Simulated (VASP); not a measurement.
# Li2BiO3 (Cmmm) in VASP: notebook

Runs on Li2BiO3. Level: PBEsol. Tasks: single point.

All numbers are computed with VASP 6.6.1; they aren't measurements. Logs are shortened: lines on timing, memory, paths and dates and some standing lists are left out, and cuts for length are marked.

## (1) The cell of the first run

It takes space group Cmmm (No. 65, orthorhombic). Conventional cell: a = 4.387 Å, b = 9.740 Å, c = 3.429 Å, α = 90.00°, β = 90.00°, γ = 90.00°. Within 2.5 Å of Li (site symmetry m2m) lie 5 O at 1.91 to 2.29 Å. Bi (site symmetry mmm) has 6 O at 2.19 to 2.24 Å within 2.9 Å. Within 2.5 Å of O (site symmetry m2m) lie 3 Li at 1.91 to 2.20 Å and 2 Bi at 2.24 Å. O (site symmetry mmm) has 2 Bi at 2.19 Å and 4 Li at 2.29 Å within 2.9 Å.

## (2) Single point, PBEsol

File INCAR:

```
SYSTEM = Li2BiO3
PREC = Accurate ; ENCUT = 520
EDIFF = 1E-6 ; ISMEAR = -1
SIGMA = 0.05 ; LREAL = .FALSE.
LASPH = .TRUE. ; NELM = 60
ALGO = Normal ; ISIF = 2
LWAVE = .FALSE. ; LCHARG = .FALSE.
GGA = PS ; NBANDS = 28
```

File KPOINTS:

```
regular mesh
0
G
  4 4 5
  0 0 0
```

File POSCAR:

```
Li2BiO3
1.0
    2.1936100000     -4.8700300000      0.0000000000
    2.1936100000      4.8700300000      0.0000000000
    0.0000000000      0.0000000000      3.4287300000
Li Bi O
2 1 3
Direct
    0.6562600000      0.3437400000      0.5000000000
    0.3437400000      0.6562600000      0.5000000000
    0.0000000000      0.0000000000      0.0000000000
    0.1478300000      0.8521700000      0.5000000000
    0.8521700000      0.1478300000      0.5000000000
    0.5000000000      0.5000000000      0.0000000000
```

Potentials or basis: VASP PAW PBE potentials, release 64 (Li_sv, Bi_d, O).

Started as:

```sh
> cat potpaw_PBE.64/Li_sv/POTCAR potpaw_PBE.64/Bi_d/POTCAR potpaw_PBE.64/O/POTCAR > POTCAR
> mpirun -np 1 vasp_std > vasp.out
```

OUTCAR:

```text
SYSTEM = Li2BiO3
   PREC = Accurate
   ENCUT = 520
   EDIFF = 1E-6
   ISMEAR = -1
   LREAL = .FALSE.
   LASPH = .TRUE.
   NELM = 60
   ISIF = 2
   GGA = PS

 ion  position               nearest neighbor table
   1  0.656  0.344  0.500-   5 1.91   4 2.20   4 2.20   3 3.17   3 3.17   3 3.17   3 3.17
   2  0.344  0.656  0.500-   4 1.91   5 2.20   5 2.20   3 3.17   3 3.17   3 3.17   3 3.17
   3  0.000  0.000  0.000-   6 2.19   6 2.19   4 2.24   4 2.24   5 2.24   5 2.24   2 3.17   2 3.17
                             1 3.17   1 3.17   1 3.17   2 3.17   2 3.17   1 3.17
   4  0.148  0.852  0.500-   2 1.91   1 2.20   1 2.20   3 2.24   3 2.24
   5  0.852  0.148  0.500-   1 1.91   2 2.20   2 2.20   3 2.24   3 2.24
   6  0.500  0.500  0.000-   3 2.19   3 2.19

  LATTYP: Found a base centered orthorhombic cell.
 ALAT       =     4.3872200000
 B/A-ratio  =     2.2200983766
 C/A-ratio  =     0.7815267983

  Lattice vectors:

 A1 = (   2.1936100000,  -4.8700300000,   0.0000000000)
 A2 = (   2.1936100000,   4.8700300000,   0.0000000000)
 A3 = (   0.0000000000,   0.0000000000,   3.4287300000)

Analysis of symmetry for initial positions (statically):
=====================================================================
 Subroutine PRICEL returns:
 Original cell was already a primitive cell.

 Routine SETGRP: Setting up the symmetry group for a
 base centered orthorhombic supercell.

 Subroutine GETGRP returns: Found  8 space group operations
 (whereof  8 operations were pure point group operations)
 out of a pool of  8 trial point group operations.

The static configuration has the point symmetry D_2h.

Analysis of symmetry for dynamics (positions and initial velocities):
=====================================================================
 Subroutine PRICEL returns:
 Original cell was already a primitive cell.

 Routine SETGRP: Setting up the symmetry group for a
 base centered orthorhombic supercell.

 Subroutine GETGRP returns: Found  8 space group operations
 (whereof  8 operations were pure point group operations)
 out of a pool of  8 trial point group operations.

The dynamic configuration has the point symmetry D_2h.

 Subroutine INISYM returns: Found  8 space group operations
 (whereof  8 operations are pure point group operations),
 and found     1 'primitive' translations

----------------------------------------------------------------------------------------

                                     Primitive cell

  volume of cell :      73.2579

  direct lattice vectors                    reciprocal lattice vectors
     2.193610000 -4.870030000  0.000000000     0.227934774 -0.102668772  0.000000000
     2.193610000  4.870030000  0.000000000     0.227934774  0.102668772  0.000000000
     0.000000000  0.000000000  3.428730000     0.000000000  0.000000000  0.291653178

  length of vectors
     5.341265490  5.341265490  3.428730000     0.249990276  0.249990276  0.291653178

  position of ions in fractional coordinates (direct lattice)
     0.656260000  0.343740000  0.500000000
     0.343740000  0.656260000  0.500000000
     0.000000000  0.000000000  0.000000000
     0.147830000  0.852170000  0.500000000
     0.852170000  0.147830000  0.500000000
     0.500000000  0.500000000  0.000000000

  ion indices of the primitive-cell ions
   primitive index   ion index
                 1           1
                 2           2
                 3           3
                 4           4
                 5           5
                 6           6

----------------------------------------------------------------------------------------

 KPOINTS: regular mesh

Automatic generation of k-mesh.
 Grid dimensions read from file:
 generate k-points for:    4    4    5

 Generating k-lattice:

  Cartesian coordinates                     Fractional coordinates (reciprocal lattice)
     0.056983694 -0.025667193  0.000000000     0.250000000  0.000000000  0.000000000
     0.056983694  0.025667193  0.000000000     0.000000000  0.250000000  0.000000000
     0.000000000  0.000000000  0.058330636     0.000000000  0.000000000  0.200000000

  Length of vectors
     0.062497569  0.062497569  0.058330636

  Shift w.r.t. Gamma in fractional coordinates (k-lattice)
     0.000000000  0.000000000  0.000000000

 Subroutine IBZKPT returns following result:
 ===========================================

 Found     21 irreducible k-points:

 Following reciprocal coordinates:
            Coordinates               Weight
  0.000000  0.000000  0.000000      1.000000
  0.250000  0.000000  0.000000      4.000000
  0.500000  0.000000  0.000000      2.000000
  0.250000  0.250000  0.000000      2.000000
  0.500000  0.250000  0.000000      4.000000
 -0.250000  0.250000  0.000000      2.000000
[... 13 lines left out ...]
 -0.250000  0.250000  0.400000      4.000000
  0.500000  0.500000  0.400000      2.000000
   k-points           NKPTS =     21   k-points in BZ     NKDIM =     21   number of bands    NBANDS=     28
   number of dos      NEDOS =    301   number of ions     NIONS =      6
   total plane-waves  NPLWV =  44800
   dimension x,y,z NGX =    40 NGY =   40 NGZ =   28
   dimension x,y,z NGXF=    80 NGYF=   80 NGZF=   56
   ions per type =               2   1   3
   NGX,Y,Z   is equivalent  to a cutoff of  12.45, 12.45, 13.58 a.u.
   NGXF,Y,Z  is equivalent  to a cutoff of  24.90, 24.90, 27.15 a.u.
 SYSTEM =  Li2BiO3
   PREC   = accura    normal or accurate (medium, high low for compatibility)
   ISTART =      0    job   : 0-new  1-cont  2-samecut
   ICHARG =      2    charge: 1-file 2-atom 10-const
   ISPIN  =      1    spin polarized calculation?
   LNONCOLLINEAR =      F non collinear calculations
   LSORBIT =      F    spin-orbit coupling
   LASPH  =      T    aspherical Exc in radial PAW
   ENCUT  =  520.0 eV  38.22 Ry    6.18 a.u.   9.93  9.93  6.38*2*pi/ulx,y,z
   NELM   =     60;   NELMIN=  2; NELMDL= -5     # of ELM steps
   EDIFF  = 0.1E-05   stopping-criterion for ELM
   LREAL  =      F    real-space projection
   EDIFFG = 0.1E-04   stopping-criterion for IOM
   NSW    =      0    number of steps for IOM
   IBRION =     -1    ionic relax: 0-MD 1-quasi-New 2-CG
   NFREE  =      0    steps in history (QN), initial steepest desc. (CG)
   ISIF   =      2    stress and relaxation
   ISYM   =      2    0-nonsym 1-usesym 2-fastsym
   POTIM  = 0.5000    time-step for ionic-motion
   TEBEG  =    0.0;   TEEND  =   0.0 temperature during run
   PSTRESS=    0.0 pullay stress
   NELECT =      39.0000    total number of electrons
   NUPDOWN=      -1.0000    fix difference up-down
   EMIN   =  10.00;   EMAX   =-10.00  energy-range for DOS
   EFERMI =   0.00;   METHOD = LEGACY
   ISMEAR =    -1;   SIGMA  =   0.05  broadening in eV -4-tet -1-fermi 0-gaus
   EFERMI_NEDOS =   21; number of points for ismear=-14 and -15
   IALGO  =     38    algorithm
   IMIX   =      4    mixing-type and parameters
     AMIX     =   0.40;   BMIX     =  1.00
     AMIX_MAG =   1.60;   BMIX_MAG =  1.00
  volume/ion in A,a.u.               =      12.21        82.39
  Fermi-wavevector in a.u.,A,eV,Ry     =   1.326819  2.507324 23.952348  1.760448
  Thomas-Fermi vector in A             =   2.456177
   LORBIT       =      0    0 simple, 1 ext, 2 COOP (PROOUT), +10 PAW based schemes
   GGA     = PS    functional components
   LHFCALC =     F    Hartree Fock is set to
   AEXX    =    0.0000 exact exchange contribution
   IVDW    =     0    specifies the selected vdW correction
   LEPSILON=     F    determine dielectric tensor
   LRPA    =     F    only Hartree local field effects (RPA)
 non-spin polarized calculation
  energy-cutoff  :      520.00
  volume of cell :       73.26
 maximum number of plane-waves:      1995
   NGX = 19   NGY = 19   NGZ = 13

 number of electron      38.9999975 magnetization

 Free energy of the ion-electron system (eV)
  ---------------------------------------------------
  ext. energy  EPLUGINS =         0.00000000
  ---------------------------------------------------
  free energy    TOTEN  =       -33.07725620 eV

  energy without entropy =      -33.06477148  energy(sigma->0) =      -33.07101384

 E-fermi :   4.4928     XC(G=0): -10.1076

 val. band max:        4.4426539109   @ k =   0.5000   0.2500   0.2000
 cond. band min:       4.5987319326   @ k =   0.5000   0.5000   0.4000
 fundamental gap:      0.1560780217
 Fermi energy:         4.4928118855

 k-point     1 :       0.0000    0.0000    0.0000
  band No.  band energies     occupation
      1     -39.3206      2.00000
      2     -39.2989      2.00000
      3     -18.5659      2.00000
      4     -18.1759      2.00000
      5     -18.1165      2.00000
      6     -18.1064      2.00000
[... 20 lines left out ...]
     27      15.0437      0.00000
     28      16.5305      0.00000

 k-point     2 :       0.2500    0.0000    0.0000
  band No.  band energies     occupation
      1     -39.3173      2.00000
      2     -39.3017      2.00000
      3     -18.4720      2.00000
      4     -18.1695      2.00000
      5     -18.1210      2.00000
      6     -18.1064      2.00000
[... 20 lines left out ...]
     27      15.4522      0.00000
     28      15.7325      0.00000

 k-point     3 :       0.5000    0.0000    0.0000
  band No.  band energies     occupation
      1     -39.3115      2.00000
      2     -39.3073      2.00000
      3     -18.3797      2.00000
      4     -18.1572      2.00000
      5     -18.1254      2.00000
      6     -18.1064      2.00000
[... 20 lines left out ...]
     27      14.6723      0.00000
     28      15.2119      0.00000

 k-point     4 :       0.2500    0.2500    0.0000
  band No.  band energies     occupation
      1     -39.3115      2.00000
      2     -39.3073      2.00000
      3     -18.3797      2.00000
      4     -18.1572      2.00000
      5     -18.1255      2.00000
      6     -18.1064      2.00000
[... 20 lines left out ...]
     27      14.7805      0.00000
     28      15.1408      0.00000

 k-point     5 :       0.5000    0.2500    0.0000
  band No.  band energies     occupation
      1     -39.3145      2.00000
      2     -39.3046      2.00000
      3     -18.4706      2.00000
      4     -18.1692      2.00000
      5     -18.1206      2.00000
      6     -18.1067      2.00000
[... 20 lines left out ...]
     27      15.2176      0.00000
     28      15.4359      0.00000

 k-point     6 :      -0.2500    0.2500    0.0000
  band No.  band energies     occupation
      1     -39.3187      2.00000
      2     -39.3007      2.00000
      3     -18.5647      2.00000
      4     -18.1757      2.00000
      5     -18.1161      2.00000
      6     -18.1067      2.00000
[... 370 lines left out ...]
      5     -18.1165      2.00000
      6     -18.0937      2.00000
[... 20 lines left out ...]
     27      15.2134      0.00000
     28      15.7996      0.00000

 k-point    19 :       0.5000    0.2500    0.4000
  band No.  band energies     occupation
      1     -39.3126      2.00000
      2     -39.3028      2.00000
      3     -18.4289      2.00000
      4     -18.3367      2.00000
      5     -18.1115      2.00000
      6     -18.0885      2.00000
[... 20 lines left out ...]
     27      14.6728      0.00000
     28      15.7136      0.00000

 k-point    20 :      -0.2500    0.2500    0.4000
  band No.  band energies     occupation
      1     -39.3166      2.00000
      2     -39.2989      2.00000
      3     -18.4486      2.00000
      4     -18.4267      2.00000
      5     -18.1068      2.00000
      6     -18.0831      2.00000
[... 20 lines left out ...]
     27      14.4429      0.00000
     28      14.7399      0.00000

 k-point    21 :       0.5000    0.5000    0.4000
  band No.  band energies     occupation
      1     -39.3145      2.00000
      2     -39.3011      2.00000
      3     -18.4488      2.00000
      4     -18.4301      2.00000
      5     -18.1065      2.00000
      6     -18.0832      2.00000
[... 20 lines left out ...]
     27      14.2730      0.00000
     28      15.4440      0.00000

------------------------ aborting loop because EDIFF is reached ----------------------------------------

  FORCE on cell =-STRESS in cart. coord.  units (eV):
  Direction    XX          YY          ZZ          XY          YZ          ZX
  --------------------------------------------------------------------------------------
  -------------------------------------------------------------------------------------
  Total        0.0027580     -0.1154500      0.2303596      0.0000000      0.0000000      0.0000000
  in kB        0.0603186     -2.5249360      5.0380508      0.0000000      0.0000000      0.0000000
  external PRESSURE =       0.8578112 kB  Pullay stress =       0.0000000 kB

 VOLUME and BASIS-vectors are now :
 -----------------------------------------------------------------------------
  energy-cutoff  :      520.00
  volume of cell :       73.26
      direct lattice vectors                 reciprocal lattice vectors
     2.193610000 -4.870030000  0.000000000     0.227934774 -0.102668772  0.000000000
     2.193610000  4.870030000  0.000000000     0.227934774  0.102668772  0.000000000
     0.000000000  0.000000000  3.428730000     0.000000000  0.000000000  0.291653178

 POSITION                                       TOTAL-FORCE (eV/Angst)
 -----------------------------------------------------------------------------------
      2.19361     -1.52198      1.71436         0.000000      0.055263      0.000000
      2.19361      1.52198      1.71436         0.000000     -0.055263      0.000000
      0.00000      0.00000      0.00000         0.000000      0.000000      0.000000
      2.19361      3.43016      1.71436         0.000000      0.124786     -0.000000
      2.19361     -3.43016      1.71436         0.000000     -0.124786      0.000000
      2.19361      0.00000      0.00000         0.000000      0.000000      0.000000
 -----------------------------------------------------------------------------------
    total drift:                                0.000000      0.000000     -0.000000

  FREE ENERGIE OF THE ION-ELECTRON SYSTEM (eV)
  ---------------------------------------------------
  free  energy   TOTEN  =       -33.0772561968 eV

  energy  without entropy=      -33.0647714787  energy(sigma->0) =      -33.07101384
```

It took 85 s on 1 thread of Intel Xeon 8259CL, shared host; peak memory 0.22 GiB.

Results:

- Free energy: -33.0773 eV
- Largest force: 0.125 eV/Å

Forces on the atoms (eV/Å):
```
Li   0.000  0.055  0.000
Li   0.000 -0.055  0.000
Bi   0.000  0.000  0.000
O    0.000  0.125  0.000
O    0.000 -0.125  0.000
O    0.000  0.000  0.000
```

Caveat: the k points lie up to 0.39 Å⁻¹ apart; the cutoff is under 1.25 times the usual one of these potentials, so pressure, stress and relaxed cells hold a basis-set (Pulay) error; the PAW data sets were made with another functional, which shifts forces and pressure a little; spin-orbit coupling is left out, which moves the levels of the heavy elements; an odd number of electrons without spin polarisation forces a metal; a magnetic or distorted state may lie lower.

## (3) Single point, PBEsol

File INCAR:

```
SYSTEM = Li2BiO3
ALGO = Normal ; EDIFF = 1E-6
ENCUT = 520 ; GGA = PS
ISIF = 2 ; ISMEAR = -1
LASPH = .TRUE. ; LCHARG = .FALSE.
LREAL = .FALSE. ; LWAVE = .FALSE.
NBANDS = 28 ; NELM = 100
PREC = Accurate ; SIGMA = 0.05
```

File KPOINTS:

```
k-points
0
G
  5 5 6
  0 0 0
```

POSCAR is that of step 2.

Potentials or basis: VASP PAW PBE potentials, release 64 (Li_sv, Bi_d, O).

Started as:

```sh
> cat potpaw_PBE.64/Li_sv/POTCAR potpaw_PBE.64/Bi_d/POTCAR potpaw_PBE.64/O/POTCAR > POTCAR
> mpirun -np 1 vasp_std > vasp.out
```

Run time: 2.2 min. Hardware: 1 thread of Intel Xeon 8259CL, shared host; peak memory 0.23 GiB.

Results (log left out):

* Free energy: -33.0816 eV
* Largest force: 0.069 eV/Å

Forces in eV/Å, atoms in the order of the input:
```
Li   0.000  0.021  0.000
Li   0.000 -0.021  0.000
Bi   0.000  0.000  0.000
O    0.000 -0.069  0.000
O    0.000  0.069  0.000
O    0.000  0.000  0.000
```

Levels at points of the mesh, in eV from the Fermi level:
```
           k point  band 18  band 19  band 20  band 21  band 22  band 23
(0.00, 0.00, 0.00)    -2.18    -2.18    -2.05     4.04     5.20     7.02
(0.00, 0.00, 0.50)    -2.48    -1.81    -0.62     5.08     5.57     6.90
```

Caveat: the cutoff is under 1.25 times the usual one of these potentials, so pressure, stress and relaxed cells hold a basis-set (Pulay) error; the PAW data sets were made with another functional, which shifts forces and pressure a little; spin-orbit coupling is left out, which moves the levels of the heavy elements; an odd number of electrons without spin polarisation forces a metal; a magnetic or distorted state may lie lower.
